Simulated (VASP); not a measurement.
# NbRh (P4/mmm) in VASP: further runs

The runs below take NbRh through electric field gradients, with PBEsol.

All numbers are computed with VASP 6.6.1; they aren't measurements. Logs are shortened: lines on timing, memory, paths and dates and some standing lists are left out, and cuts for length are marked.

### Step 1. The cell of the first run

It takes space group P4/mmm (No. 123, tetragonal). Conventional cell: a = 2.879 Å, b = 2.879 Å, c = 3.859 Å, α = 90.00°, β = 90.00°, γ = 90.00°. Within 3.7 Å of Nb (site symmetry 4/mmm) lie 8 Rh at 2.81 Å and 4 Nb at 2.88 Å. Within 3.7 Å of Rh (site symmetry 4/mmm) lie 8 Nb at 2.81 Å and 4 Rh at 2.88 Å.

### Step 2. Electric field gradients, PBEsol (volume scaled by 1.04)

Input file INCAR:

```
PREC = Accurate
ENCUT = 520
EDIFF = 1E-8
ISMEAR = -1
SIGMA = 0.05
LREAL = F
LASPH = T
NELM = 80
ALGO = Normal
ISIF = 2
LWAVE = F
LCHARG = F
GGA = PS
LEFG = T
NBANDS = 21
```

Input file KPOINTS:

```
Automatic mesh
0
Gamma
  14 14 11
```

Input file POSCAR:

```
NbRh
1.0
    2.8793990257      0.0000000000      0.0000000000
    0.0000000000      2.8793990257      0.0000000000
    0.0000000000      0.0000000000      3.8591241692
Nb Rh
1 1
Direct
    0.0000000000      0.0000000000      0.0000000000
    0.5000000000      0.5000000000      0.5000000000
```

Potentials or basis: VASP PAW PBE potentials, release 64 (Nb_sv, Rh_pv).

The run is started by

```console
$ cat potpaw_PBE.64/Nb_sv/POTCAR potpaw_PBE.64/Rh_pv/POTCAR > POTCAR
$ mpirun -np 1 vasp_std > vasp.out
```

OUTCAR:

```text
PREC = Accurate
   ENCUT = 520
   EDIFF = 1E-8
   ISMEAR = -1
   LREAL = F
   LASPH = T
   NELM = 80
   ISIF = 2
   GGA = PS

 ion  position               nearest neighbor table
   1  0.000  0.000  0.000-   2 2.81   2 2.81   2 2.81   2 2.81   2 2.81   2 2.81   2 2.81   2 2.81

   2  0.500  0.500  0.500-   1 2.81   1 2.81   1 2.81   1 2.81   1 2.81   1 2.81   1 2.81   1 2.81

  LATTYP: Found a simple tetragonal cell.
 ALAT       =     2.8793990257
 C/A-ratio  =     1.3402533427

  Lattice vectors:

 A1 = (   2.8793990257,   0.0000000000,   0.0000000000)
 A2 = (   0.0000000000,   2.8793990257,   0.0000000000)
 A3 = (   0.0000000000,   0.0000000000,   3.8591241692)

Analysis of symmetry for initial positions (statically):
=====================================================================
 Subroutine PRICEL returns:
 Original cell was already a primitive cell.

 Routine SETGRP: Setting up the symmetry group for a
 simple tetragonal supercell.

 Subroutine GETGRP returns: Found 16 space group operations
 (whereof 16 operations were pure point group operations)
 out of a pool of 16 trial point group operations.

The static configuration has the point symmetry D_4h.

Analysis of symmetry for dynamics (positions and initial velocities):
=====================================================================
 Subroutine PRICEL returns:
 Original cell was already a primitive cell.

 Routine SETGRP: Setting up the symmetry group for a
 simple tetragonal supercell.

 Subroutine GETGRP returns: Found 16 space group operations
 (whereof 16 operations were pure point group operations)
 out of a pool of 16 trial point group operations.

The dynamic configuration has the point symmetry D_4h.

 Subroutine INISYM returns: Found 16 space group operations
 (whereof 16 operations are pure point group operations),
 and found     1 'primitive' translations

----------------------------------------------------------------------------------------

                                     Primitive cell

  volume of cell :      31.9958

  direct lattice vectors                    reciprocal lattice vectors
[... 112 lines left out ...]
   GGA     = PS    functional components
   LHFCALC =     F    Hartree Fock is set to
   AEXX    =    0.0000 exact exchange contribution
   IVDW    =     0    specifies the selected vdW correction
   LEPSILON=     F    determine dielectric tensor
   LRPA    =     F    only Hartree local field effects (RPA)
 non-spin polarized calculation
  energy-cutoff  :      520.00
  volume of cell :       32.00
 maximum number of plane-waves:       878
 NGX is ok and might be reduce to    24
   NGX = 11   NGY = 11   NGZ = 15

 number of electron      28.0000006 magnetization

 Free energy of the ion-electron system (eV)
  ---------------------------------------------------
  ext. energy  EPLUGINS =         0.00000000
  ---------------------------------------------------
  free energy    TOTEN  =       -19.90959639 eV

  energy without entropy =      -19.89493811  energy(sigma->0) =      -19.90226725

 E-fermi :  11.3600     XC(G=0): -13.2795

 val. band max:       11.3564204628   @ k =   0.5000   0.1429   0.1818
 cond. band min:      11.3685531308   @ k =   0.5000   0.2143   0.1818
 fundamental gap:      0.0121326680
 Fermi energy:        11.3599991391

 k-point     1 :       0.0000    0.0000    0.0000
  band No.  band energies     occupation
      1     -43.4933      2.00000
      2     -34.9784      2.00000
      3     -34.7886      2.00000
      4     -34.7886      2.00000
      5     -19.5768      2.00000
      6     -19.0857      2.00000
[... 565 lines left out ...]
     20      23.2455      0.00000
     21      23.3480      0.00000

 [... further k-points ...]
[... 5 lines left out ...]
  --------------------------------------------------------------------------------------
  -------------------------------------------------------------------------------------
  Total       -1.9784684     -1.9784684     -1.7707707      0.0000000     -0.0000000      0.0000000
  in kB      -99.0711585    -99.0711585    -88.6707654      0.0000000     -0.0000000      0.0000000
  external PRESSURE =     -95.6043608 kB  Pullay stress =       0.0000000 kB

 VOLUME and BASIS-vectors are now :
 -----------------------------------------------------------------------------
  energy-cutoff  :      520.00
  volume of cell :       32.00
      direct lattice vectors                 reciprocal lattice vectors
     2.879399026  0.000000000  0.000000000     0.347294693  0.000000000  0.000000000
     0.000000000  2.879399026  0.000000000     0.000000000  0.347294693  0.000000000
     0.000000000  0.000000000  3.859124169     0.000000000  0.000000000  0.259126153

 POSITION                                       TOTAL-FORCE (eV/Angst)
 -----------------------------------------------------------------------------------
      0.00000      0.00000      0.00000         0.000000      0.000000      0.000000
      1.43970      1.43970      1.92956         0.000000      0.000000      0.000000
 -----------------------------------------------------------------------------------
    total drift:                                0.000000      0.000000     -0.000000

  FREE ENERGIE OF THE ION-ELECTRON SYSTEM (eV)
  ---------------------------------------------------
  free  energy   TOTEN  =       -19.9095963883 eV

  energy  without entropy=      -19.8949381120  energy(sigma->0) =      -19.90226725

 Electric field gradients (V/A^2)
---------------------------------------------------------------------
 ion       V_xx      V_yy      V_zz      V_xy      V_xz      V_yz
---------------------------------------------------------------------
   1       7.472     7.472   -14.944    -0.000    -0.000    -0.000
   2     -12.269   -12.269    24.538     0.000     0.000     0.000
---------------------------------------------------------------------

 Electric field gradients after diagonalization (V/A^2)
 (convention: |V_zz| > |V_xx| > |V_yy|)
----------------------------------------------------------------------
 ion       V_xx      V_yy      V_zz     asymmetry (V_yy - V_xx)/ V_zz
----------------------------------------------------------------------
   1       7.472     7.472   -14.944       0.000
   2     -12.269   -12.269    24.538       0.000
----------------------------------------------------------------------

           NMR quadrupolar parameters

 Cq : quadrupolar parameter    Cq=e*Q*V_zz/h
 eta: asymmetry parameters     (V_yy - V_xx)/ V_zz
 Q  : nuclear electric quadrupole moment in mb (millibarn)
----------------------------------------------------------------------
 ion       Cq(MHz)       eta       Q (mb)
----------------------------------------------------------------------
   1      -0.036       0.000       1.000
   2       0.059       0.000       1.000
----------------------------------------------------------------------
```

OSZICAR:

```text
N       E                     dE             d eps       ncg     rms          rms(c)
DAV:   1     0.312286095716E+03    0.31229E+03   -0.16818E+04  9072   0.147E+03
DAV:   2    -0.942571890731E+01   -0.32171E+03   -0.31354E+03  9648   0.508E+02
DAV:   3    -0.206229686555E+02   -0.11197E+02   -0.10719E+02 13565   0.895E+01
DAV:   4    -0.211544595582E+02   -0.53149E+00   -0.52821E+00 12963   0.153E+01
DAV:   5    -0.211697215409E+02   -0.15262E-01   -0.15257E-01 13172   0.240E+00    0.110E+01
DAV:   6    -0.200384367461E+02    0.11313E+01   -0.25291E+00 12366   0.150E+01    0.309E+00
DAV:   7    -0.200059978372E+02    0.32439E-01   -0.11036E+00 14526   0.715E+00    0.288E+00
DAV:   8    -0.199089396071E+02    0.97058E-01   -0.44459E-01 10559   0.448E+00    0.105E+00
DAV:   9    -0.199096699485E+02   -0.73034E-03   -0.21425E-02 10864   0.147E+00    0.967E-02
DAV:  10    -0.199095671575E+02    0.10279E-03   -0.12446E-03 12612   0.312E-01    0.475E-02
DAV:  11    -0.199095970720E+02   -0.29915E-04   -0.77252E-05 13985   0.787E-02    0.136E-02
DAV:  12    -0.199095969745E+02    0.97562E-07   -0.79577E-06 13000   0.212E-02    0.664E-03
DAV:  13    -0.199095966137E+02    0.36073E-06   -0.76818E-07 12324   0.974E-03    0.116E-03
DAV:  14    -0.199095963517E+02    0.26202E-06   -0.37723E-08 10525   0.193E-03    0.296E-04
DAV:  15    -0.199095963856E+02   -0.33838E-07   -0.56654E-09  7705   0.715E-04    0.598E-05
DAV:  16    -0.199095963883E+02   -0.27026E-08   -0.16772E-09  5901   0.326E-04
   1 F= -.19909596E+02 E0= -.19902267E+02  d E =-.146583E-01
```

Run time: 1.7 min. Hardware: 1 thread of Intel Xeon Platinum 8488C (Sapphire Rapids), shared host; peak memory 0.25 GiB.

Results:

| Property | Result |
| --- | --- |
| Free energy | -19.9096 eV |
| Pressure | -9.6 GPa |
| Band gap on the k mesh | zero (band 14 reaches 14.55 eV, above the bottom of band 15 at 10.08 eV) |

Electric field gradients, principal values (V/Å²):
| atom | least | middle | greatest (by size) |
| --- | --- | --- | --- |
| 1 Nb | 7.472 | 7.472 | -14.944 |
| 2 Rh | -12.269 | -12.269 | 24.538 |

Caveat: without QUAD_EFG the Cq values of the log hold for a quadrupole moment of 1 mb, not for the nuclei; the PAW data sets were made with another functional, which shifts forces and pressure a little.

### Step 3. Electric field gradients, PBEsol (volume scaled by 1.04)

Input file INCAR:

```
SYSTEM = NbRh
  PREC = Accurate
  ENCUT = 520
  EDIFF = 1E-8
  ISMEAR = -1
  SIGMA = 0.05
  LREAL = .FALSE.
  LASPH = .TRUE.
  NELM = 100
  ALGO = Normal
  ISIF = 2
  LWAVE = .FALSE.
  LCHARG = .FALSE.
  GGA = PS
  LEFG = .TRUE.
  NBANDS = 21
```

Input file KPOINTS:

```
Automatic mesh
0
G
  14 14 11
  0 0 0
```

POSCAR is that of step 2.

Potentials or basis: VASP PAW PBE potentials, release 64 (Nb_sv, Rh_pv).

The run is started by

```console
$ cat potpaw_PBE.64/Nb_sv/POTCAR potpaw_PBE.64/Rh_pv/POTCAR > POTCAR
$ mpirun -np 1 vasp_std > vasp.out
```

OUTCAR:

```text
SYSTEM = NbRh
   PREC = Accurate
   ENCUT = 520
   EDIFF = 1E-8
   ISMEAR = -1
   LREAL = .FALSE.
   LASPH = .TRUE.
   NELM = 100
   ISIF = 2
   GGA = PS

 ion  position               nearest neighbor table
   1  0.000  0.000  0.000-   2 2.81   2 2.81   2 2.81   2 2.81   2 2.81   2 2.81   2 2.81   2 2.81

   2  0.500  0.500  0.500-   1 2.81   1 2.81   1 2.81   1 2.81   1 2.81   1 2.81   1 2.81   1 2.81

  LATTYP: Found a simple tetragonal cell.
 ALAT       =     2.8793990257
 C/A-ratio  =     1.3402533427

  Lattice vectors:

 A1 = (   2.8793990257,   0.0000000000,   0.0000000000)
[... 790 lines left out ...]
  free  energy   TOTEN  =       -19.9095963883 eV

  energy  without entropy=      -19.8949381120  energy(sigma->0) =      -19.90226725

 Electric field gradients (V/A^2)
---------------------------------------------------------------------
 ion       V_xx      V_yy      V_zz      V_xy      V_xz      V_yz
---------------------------------------------------------------------
   1       7.472     7.472   -14.944    -0.000    -0.000    -0.000
   2     -12.269   -12.269    24.538     0.000     0.000     0.000
---------------------------------------------------------------------

 Electric field gradients after diagonalization (V/A^2)
 (convention: |V_zz| > |V_xx| > |V_yy|)
----------------------------------------------------------------------
 ion       V_xx      V_yy      V_zz     asymmetry (V_yy - V_xx)/ V_zz
----------------------------------------------------------------------
   1       7.472     7.472   -14.944       0.000
   2     -12.269   -12.269    24.538       0.000
----------------------------------------------------------------------

           NMR quadrupolar parameters

 Cq : quadrupolar parameter    Cq=e*Q*V_zz/h
 eta: asymmetry parameters     (V_yy - V_xx)/ V_zz
 Q  : nuclear electric quadrupole moment in mb (millibarn)
----------------------------------------------------------------------
 ion       Cq(MHz)       eta       Q (mb)
----------------------------------------------------------------------
   1      -0.036       0.000       1.000
   2       0.059       0.000       1.000
----------------------------------------------------------------------
```

OSZICAR:

```text
N       E                     dE             d eps       ncg     rms          rms(c)
DAV:   1     0.312286095716E+03    0.31229E+03   -0.16818E+04  9072   0.147E+03
DAV:   2    -0.942571890731E+01   -0.32171E+03   -0.31354E+03  9648   0.508E+02
DAV:   3    -0.206229686555E+02   -0.11197E+02   -0.10719E+02 13565   0.895E+01
DAV:   4    -0.211544595582E+02   -0.53149E+00   -0.52821E+00 12963   0.153E+01
DAV:   5    -0.211697215409E+02   -0.15262E-01   -0.15257E-01 13172   0.240E+00    0.110E+01
DAV:   6    -0.200384367461E+02    0.11313E+01   -0.25291E+00 12366   0.150E+01    0.309E+00
DAV:   7    -0.200059978372E+02    0.32439E-01   -0.11036E+00 14526   0.715E+00    0.288E+00
DAV:   8    -0.199089396071E+02    0.97058E-01   -0.44459E-01 10559   0.448E+00    0.105E+00
DAV:   9    -0.199096699485E+02   -0.73034E-03   -0.21425E-02 10864   0.147E+00    0.967E-02
DAV:  10    -0.199095671575E+02    0.10279E-03   -0.12446E-03 12612   0.312E-01    0.475E-02
DAV:  11    -0.199095970720E+02   -0.29915E-04   -0.77252E-05 13985   0.787E-02    0.136E-02
DAV:  12    -0.199095969745E+02    0.97562E-07   -0.79577E-06 13000   0.212E-02    0.664E-03
DAV:  13    -0.199095966137E+02    0.36073E-06   -0.76818E-07 12324   0.974E-03    0.116E-03
DAV:  14    -0.199095963517E+02    0.26202E-06   -0.37723E-08 10525   0.193E-03    0.296E-04
DAV:  15    -0.199095963856E+02   -0.33838E-07   -0.56654E-09  7705   0.715E-04    0.598E-05
DAV:  16    -0.199095963883E+02   -0.27026E-08   -0.16772E-09  5901   0.326E-04
   1 F= -.19909596E+02 E0= -.19902267E+02  d E =-.146583E-01
```

It took 89 s on 1 thread of Intel Xeon Platinum 8488C (Sapphire Rapids), shared host; peak memory 0.26 GiB.

What came out:

- Free energy: -19.9096 eV
- Pressure: -9.6 GPa
- Band gap on the k mesh: zero (band 14 reaches 14.55 eV, above the bottom of band 15 at 10.08 eV)

Electric field gradients, principal values (V/Å²):
```
atom    least   middle  greatest (by size)
1 Nb    7.472    7.472             -14.944
2 Rh  -12.269  -12.269              24.538
```

Caveat: without QUAD_EFG the Cq values of the log hold for a quadrupole moment of 1 mb, not for the nuclei; the PAW data sets were made with another functional, which shifts forces and pressure a little.

(Continued in part 2 of 2.)
